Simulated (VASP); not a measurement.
# Li3Pt (I4/mmm) in VASP: a series of runs

The runs below take Li3Pt through single point, with PBEsol.

All numbers are computed with VASP 6.6.1; they aren't measurements. Logs are shortened: lines on timing, memory, paths and dates and some standing lists are left out, and cuts for length are marked.

## 1. The cell of the first run

It takes space group I4/mmm (No. 139, tetragonal). Conventional cell: a = 3.862 Å, b = 3.862 Å, c = 7.157 Å, α = 90.00°, β = 90.00°, γ = 90.00°. Li (site symmetry -4m2) has 10 Li at 2.63 to 3.58 Å and 4 Pt at 2.63 Å within 3.6 Å. Within 3.6 Å of Li (site symmetry 4/mmm) lie 8 Li at 2.63 Å and 6 Pt at 2.73 to 3.58 Å. Pt (site symmetry 4/mmm) has 14 Li at 2.63 to 3.58 Å within 3.6 Å.

## 2. Single point, PBEsol

Input file INCAR:

```
PREC = Accurate ; ENCUT = 520
EDIFF = 1E-6 ; ISMEAR = 1
SIGMA = 0.15 ; LREAL = F
LASPH = T ; NELM = 100
ALGO = Normal ; ISIF = 2
LWAVE = F ; LCHARG = F
GGA = PS ; NBANDS = 18
```

Input file KPOINTS:

```
regular mesh
0
Gamma
  8 8 8
```

Input file POSCAR:

```
Li3Pt
1.0
   -1.9309757705      1.9309757705      3.5785861120
    1.9309757705     -1.9309757705      3.5785861120
    1.9309757705      1.9309757705     -3.5785861120
Li Pt
3 1
Direct
    0.7500000000      0.2500000000      0.5000000000
    0.2500000000      0.7500000000      0.5000000000
    0.5000000000      0.5000000000      0.0000000000
    0.0000000000      0.0000000000      0.0000000000
```

Potentials or basis: VASP PAW PBE potentials, release 64 (Li_sv, Pt).

On the command line:

```console
$ cat potpaw_PBE.64/Li_sv/POTCAR potpaw_PBE.64/Pt/POTCAR > POTCAR
$ mpirun -np 1 vasp_std > vasp.out
```

OUTCAR:

```text
PREC = Accurate
   ENCUT = 520
   EDIFF = 1E-6
   ISMEAR = 1
   LREAL = F
   LASPH = T
   NELM = 100
   ISIF = 2
   GGA = PS

 ion  position               nearest neighbor table
   1  0.750  0.250  0.500-   4 2.63   4 2.63   4 2.63   4 2.63
   2  0.250  0.750  0.500-   4 2.63   4 2.63   4 2.63   4 2.63
   3  0.500  0.500  0.000-   4 2.73   4 2.73   4 2.73   4 2.73
   4  0.000  0.000  0.000-   1 2.63   2 2.63   1 2.63   2 2.63   1 2.63   2 2.63   1 2.63   2 2.63
                             3 2.73   3 2.73   3 2.73   3 2.73

  LATTYP: Found a body centered tetragonal cell.
 ALAT       =     3.8619515410
 C/A-ratio  =     1.8532527268

  Lattice vectors:

 A1 = (  -1.9309757705,   1.9309757705,   3.5785861120)
 A2 = (   1.9309757705,  -1.9309757705,   3.5785861120)
 A3 = (   1.9309757705,   1.9309757705,  -3.5785861120)

Analysis of symmetry for initial positions (statically):
=====================================================================
 Subroutine PRICEL returns:
 Original cell was already a primitive cell.

 Routine SETGRP: Setting up the symmetry group for a
 body centered tetragonal supercell.

 Subroutine GETGRP returns: Found 16 space group operations
 (whereof 16 operations were pure point group operations)
 out of a pool of 16 trial point group operations.

The static configuration has the point symmetry D_4h.

Analysis of symmetry for dynamics (positions and initial velocities):
=====================================================================
 Subroutine PRICEL returns:
 Original cell was already a primitive cell.

 Routine SETGRP: Setting up the symmetry group for a
 body centered tetragonal supercell.

 Subroutine GETGRP returns: Found 16 space group operations
 (whereof 16 operations were pure point group operations)
 out of a pool of 16 trial point group operations.

The dynamic configuration has the point symmetry D_4h.

 Subroutine INISYM returns: Found 16 space group operations
 (whereof 16 operations are pure point group operations),
 and found     1 'primitive' translations

----------------------------------------------------------------------------------------

                                     Primitive cell

  volume of cell :      53.3734

  direct lattice vectors                    reciprocal lattice vectors
    -1.930975770  1.930975770  3.578586112     0.000000000  0.258936444  0.139719986
     1.930975770 -1.930975770  3.578586112     0.258936444  0.000000000  0.139719986
     1.930975770  1.930975770 -3.578586112     0.258936444  0.258936444  0.000000000

  length of vectors
     4.501512347  4.501512347  4.501512347     0.294227389  0.294227389  0.366191431

  position of ions in fractional coordinates (direct lattice)
     0.750000000  0.250000000  0.500000000
     0.250000000  0.750000000  0.500000000
     0.500000000  0.500000000  0.000000000
     0.000000000  0.000000000  0.000000000

  ion indices of the primitive-cell ions
   primitive index   ion index
                 1           1
                 2           2
                 3           3
                 4           4

----------------------------------------------------------------------------------------

 KPOINTS: regular mesh

Automatic generation of k-mesh.
 Grid dimensions read from file:
 generate k-points for:    8    8    8

 Generating k-lattice:

  Cartesian coordinates                     Fractional coordinates (reciprocal lattice)
     0.000000000  0.032367056  0.017464998     0.125000000 -0.000000000  0.000000000
     0.032367056  0.000000000  0.017464998    -0.000000000  0.125000000  0.000000000
     0.032367056  0.032367056  0.000000000     0.000000000  0.000000000  0.125000000

  Length of vectors
     0.036778424  0.036778424  0.045773929

  Shift w.r.t. Gamma in fractional coordinates (k-lattice)
     0.000000000  0.000000000  0.000000000

 Subroutine IBZKPT returns following result:
 ===========================================

 Found     59 irreducible k-points:

 Following reciprocal coordinates:
            Coordinates               Weight
  0.000000  0.000000  0.000000      1.000000
  0.125000  0.000000  0.000000      8.000000
  0.250000  0.000000  0.000000      8.000000
  0.375000  0.000000 -0.000000      8.000000
  0.500000  0.000000  0.000000      4.000000
  0.125000  0.125000  0.000000      8.000000
[... 16 lines left out ...]
  0.250000  0.125000  0.125000     16.000000
  0.375000  0.125000  0.125000      8.000000
 [... further k-points ...]
   k-points           NKPTS =     59   k-points in BZ     NKDIM =     59   number of bands    NBANDS=     18
   number of dos      NEDOS =    301   number of ions     NIONS =      4
   total plane-waves  NPLWV =  46656
   dimension x,y,z NGX =    36 NGY =   36 NGZ =   36
   dimension x,y,z NGXF=    72 NGYF=   72 NGZF=   72
   ions per type =               3   1
   NGX,Y,Z   is equivalent  to a cutoff of  13.30, 13.30, 13.30 a.u.
   NGXF,Y,Z  is equivalent  to a cutoff of  26.59, 26.59, 26.59 a.u.
 SYSTEM =  unknown system
   PREC   = accura    normal or accurate (medium, high low for compatibility)
   ISTART =      0    job   : 0-new  1-cont  2-samecut
   ICHARG =      2    charge: 1-file 2-atom 10-const
   ISPIN  =      1    spin polarized calculation?
   LNONCOLLINEAR =      F non collinear calculations
   LSORBIT =      F    spin-orbit coupling
   LASPH  =      T    aspherical Exc in radial PAW
   ENCUT  =  520.0 eV  38.22 Ry    6.18 a.u.   8.37  8.37  8.37*2*pi/ulx,y,z
   NELM   =    100;   NELMIN=  2; NELMDL= -5     # of ELM steps
   EDIFF  = 0.1E-05   stopping-criterion for ELM
   LREAL  =      F    real-space projection
   EDIFFG = 0.1E-04   stopping-criterion for IOM
   NSW    =      0    number of steps for IOM
   IBRION =     -1    ionic relax: 0-MD 1-quasi-New 2-CG
   NFREE  =      0    steps in history (QN), initial steepest desc. (CG)
   ISIF   =      2    stress and relaxation
   ISYM   =      2    0-nonsym 1-usesym 2-fastsym
   POTIM  = 0.5000    time-step for ionic-motion
   TEBEG  =    0.0;   TEEND  =   0.0 temperature during run
   PSTRESS=    0.0 pullay stress
   NELECT =      19.0000    total number of electrons
   NUPDOWN=      -1.0000    fix difference up-down
   EMIN   =  10.00;   EMAX   =-10.00  energy-range for DOS
   EFERMI =   0.00;   METHOD = LEGACY
   ISMEAR =     1;   SIGMA  =   0.15  broadening in eV -4-tet -1-fermi 0-gaus
   EFERMI_NEDOS =   21; number of points for ismear=-14 and -15
   IALGO  =     38    algorithm
   IMIX   =      4    mixing-type and parameters
     AMIX     =   0.40;   BMIX     =  1.00
     AMIX_MAG =   1.60;   BMIX_MAG =  1.00
  volume/ion in A,a.u.               =      13.34        90.05
  Fermi-wavevector in a.u.,A,eV,Ry     =   1.160248  2.192552 18.315842  1.346176
  Thomas-Fermi vector in A             =   2.296833
   LORBIT       =      0    0 simple, 1 ext, 2 COOP (PROOUT), +10 PAW based schemes
   GGA     = PS    functional components
   LHFCALC =     F    Hartree Fock is set to
   AEXX    =    0.0000 exact exchange contribution
   IVDW    =     0    specifies the selected vdW correction
   LEPSILON=     F    determine dielectric tensor
   LRPA    =     F    only Hartree local field effects (RPA)
 non-spin polarized calculation
 Methfessel and Paxton  Order N= 1 SIGMA  =   0.15
  energy-cutoff  :      520.00
  volume of cell :       53.37
 maximum number of plane-waves:      1456
 NGX is ok and might be reduce to    36
   NGX = 17   NGY = 17   NGZ = 17

 number of electron      19.0000003 magnetization

 Free energy of the ion-electron system (eV)
  ---------------------------------------------------
  ext. energy  EPLUGINS =         0.00000000
  ---------------------------------------------------
  free energy    TOTEN  =       -14.26008664 eV

  energy without entropy =      -14.25774445  energy(sigma->0) =      -14.25930591

 E-fermi :   4.1154     XC(G=0):  -9.7933

 val. band max:        4.0830024205   @ k =  -0.3750   0.3750   0.1250
 cond. band min:       4.1567959150   @ k =  -0.3750   0.3750   0.2500
 fundamental gap:      0.0737934945
 Fermi energy:         4.1154483452

 k-point     1 :       0.0000    0.0000    0.0000
  band No.  band energies     occupation
      1     -40.7617      2.00000
      2     -40.5274      2.00000
      3     -40.4880      2.00000
      4      -1.4933      2.00000
      5       1.1583      2.00000
      6       1.5271      2.00000
[... 10 lines left out ...]
     17      13.5666      0.00000
     18      15.2204      0.00000

 k-point     2 :       0.1250    0.0000    0.0000
  band No.  band energies     occupation
      1     -40.7605      2.00000
      2     -40.5265      2.00000
      3     -40.4900      2.00000
      4      -1.3359      2.00000
      5       1.2105      2.00000
      6       1.4647      2.00000
[... 10 lines left out ...]
     17      14.2636      0.00000
     18      14.4939      0.00000

 k-point     3 :       0.2500    0.0000    0.0000
  band No.  band energies     occupation
      1     -40.7575      2.00000
      2     -40.5237      2.00000
      3     -40.4951      2.00000
      4      -0.9033      2.00000
      5       1.2324      2.00000
      6       1.3909      2.00000
[... 10 lines left out ...]
     17      14.3572      0.00000
     18      15.2050      0.00000

 k-point     4 :       0.3750    0.0000   -0.0000
  band No.  band energies     occupation
      1     -40.7545      2.00000
      2     -40.5185      2.00000
      3     -40.5025      2.00000
      4      -0.3715      2.00000
      5       1.0792      2.00000
      6       1.6378      2.00000
[... 10 lines left out ...]
     17      14.9243      0.00000
     18      16.0321      0.00000

 k-point     5 :       0.5000    0.0000    0.0000
  band No.  band energies     occupation
      1     -40.7533      2.00000
      2     -40.5124      2.00000
      3     -40.5095      2.00000
      4      -0.1215      2.00000
      5       1.0164      2.00000
      6       1.5824      2.00000
[... 10 lines left out ...]
     17      15.8716      0.00000
     18      16.8273      0.00000

 k-point     6 :       0.1250    0.1250    0.0000
  band No.  band energies     occupation
      1     -40.7587      2.00000
      2     -40.5261      2.00000
      3     -40.4917      2.00000
      4      -1.1109      2.00000
      5       1.2845      2.00000
      6       1.4484      2.00000
[... 10 lines left out ...]
     17      14.1836      0.00000
     18      15.4191      0.00000

 k-point     7 :       0.2500    0.1250   -0.0000
  band No.  band energies     occupation
      1     -40.7558      2.00000
      2     -40.5236      2.00000
      3     -40.4965      2.00000
      4      -0.6180      2.00000
      5       1.2710      2.00000
      6       1.4677      2.00000
[... 10 lines left out ...]
     17      14.8535      0.00000
     18      16.8637      0.00000

 k-point     8 :       0.3750    0.1250    0.0000
  band No.  band energies     occupation
      1     -40.7534      2.00000
      2     -40.5185      2.00000
      3     -40.5033      2.00000
      4      -0.0856      2.00000
      5       1.1380      2.00000
      6       1.5423      2.00000
[... 10 lines left out ...]
     17      15.5112      0.00000
     18      17.3377      0.00000
[... 229 lines left out ...]
     17      16.0921      0.00000
     18      18.3351      0.00000

 k-point    20 :      -0.3750    0.3750    0.0000
  band No.  band energies     occupation
      1     -40.7524      2.00000
      2     -40.5144      2.00000
      3     -40.5080      2.00000
      4       0.2963      2.00000
      5       1.4141      2.00000
      6       1.6646      2.00000
[... 10 lines left out ...]
     17      16.6211      0.00000
     18      17.3915      0.00000

 k-point    21 :       0.5000    0.5000    0.0000
  band No.  band energies     occupation
      1     -40.7509      2.00000
      2     -40.5120      2.00000
      3     -40.5114      2.00000
      4       0.4982      2.00000
      5       1.3947      2.00000
      6       1.8127      2.00000
[... 10 lines left out ...]
     17      15.8222      0.00000
     18      18.1336      0.00000

 k-point    22 :       0.1250    0.1250    0.1250
  band No.  band energies     occupation
      1     -40.7552      2.00000
      2     -40.5203      2.00000
      3     -40.4999      2.00000
      4      -0.4025      2.00000
      5       1.4259      2.00000
      6       1.5126      2.00000
[... 10 lines left out ...]
     17      15.5156      0.00000
     18      16.5843      0.00000

 k-point    23 :       0.2500    0.1250    0.1250
  band No.  band energies     occupation
      1     -40.7530      2.00000
      2     -40.5167      2.00000
      3     -40.5053      2.00000
      4       0.1768      2.00000
      5       1.3188      2.00000
      6       1.4813      2.00000
[... 10 lines left out ...]
     17      15.8660      0.00000
     18      17.3547      0.00000

 k-point    24 :       0.3750    0.1250    0.1250
  band No.  band energies     occupation
      1     -40.7521      2.00000
      2     -40.5120      2.00000
      3     -40.5105      2.00000
      4       0.4673      2.00000
      5       1.2630      2.00000
      6       1.4413      2.00000
[... 10 lines left out ...]
     17      16.0558      0.00000
     18      17.9074      0.00000

 [... further k-points ...]

------------------------ aborting loop because EDIFF is reached ----------------------------------------

  FORCE on cell =-STRESS in cart. coord.  units (eV):
  Direction    XX          YY          ZZ          XY          YZ          ZX
  --------------------------------------------------------------------------------------
  -------------------------------------------------------------------------------------
  Total        0.3454251      0.3454251     -0.0200878      0.0000000     -0.0000000      0.0000000
  in kB       10.3690605     10.3690605     -0.6030020      0.0000000     -0.0000000      0.0000000
  external PRESSURE =       6.7117063 kB  Pullay stress =       0.0000000 kB

 VOLUME and BASIS-vectors are now :
 -----------------------------------------------------------------------------
  energy-cutoff  :      520.00
  volume of cell :       53.37
      direct lattice vectors                 reciprocal lattice vectors
    -1.930975770  1.930975770  3.578586112     0.000000000  0.258936444  0.139719986
     1.930975770 -1.930975770  3.578586112     0.258936444  0.000000000  0.139719986
     1.930975770  1.930975770 -3.578586112     0.258936444  0.258936444  0.000000000

 POSITION                                       TOTAL-FORCE (eV/Angst)
 -----------------------------------------------------------------------------------
      0.00000      1.93098      1.78929         0.000000     -0.000000      0.000000
      1.93098      0.00000      1.78929        -0.000000      0.000000      0.000000
      0.00000      0.00000      3.57859        -0.000000      0.000000     -0.000000
      0.00000      0.00000      0.00000        -0.000000      0.000000     -0.000000
 -----------------------------------------------------------------------------------
    total drift:                                0.000000      0.000000      0.000000

  FREE ENERGIE OF THE ION-ELECTRON SYSTEM (eV)
  ---------------------------------------------------
  free  energy   TOTEN  =       -14.2600866446 eV

  energy  without entropy=      -14.2577444542  energy(sigma->0) =      -14.25930591
```

It took 33 s on 1 thread of Intel Xeon Platinum 8488C (Sapphire Rapids), shared host; peak memory 0.22 GiB.

What came out:

```yaml
Free_energy: -14.2601 eV
Band_gap_on_the_k_mesh: zero (an odd number of electrons rules out a gap without spin polarisation)
```

Levels at points of the mesh, in eV from the Fermi level:
| k point | band 5 | band 6 | band 7 | band 8 | band 9 | band 10 | band 11 | band 12 | band 13 | band 14 |
| --- | --- | --- | --- | --- | --- | --- | --- | --- | --- | --- |
| (0.00, 0.00, 0.00) | -2.96 | -2.59 | -2.59 | -2.44 | -1.86 | 3.32 | 5.20 | 5.20 | 6.06 | 7.07 |
| (0.50, 0.00, 0.00) | -3.10 | -2.53 | -2.07 | -2.05 | -1.52 | -1.32 | 2.67 | 4.58 | 5.50 | 7.41 |
| (0.50, 0.50, 0.00) | -2.72 | -2.30 | -2.15 | -1.43 | -0.84 | -0.24 | 0.16 | 0.29 | 5.36 | 7.96 |
| (0.50, 0.50, 0.50) | -2.82 | -1.94 | -1.94 | -1.91 | -1.78 | -1.71 | 1.92 | 1.92 | 7.09 | 10.41 |

Caveat: the cutoff is under 1.25 times the usual one of these potentials, so pressure, stress and relaxed cells hold a basis-set (Pulay) error; the PAW data sets were made with another functional, which shifts forces and pressure a little; spin-orbit coupling is left out, which moves the levels of the heavy elements.

[end of part 1 of 2]

The gap in the log of VASP goes by the Fermi energy; the results here count the filled bands.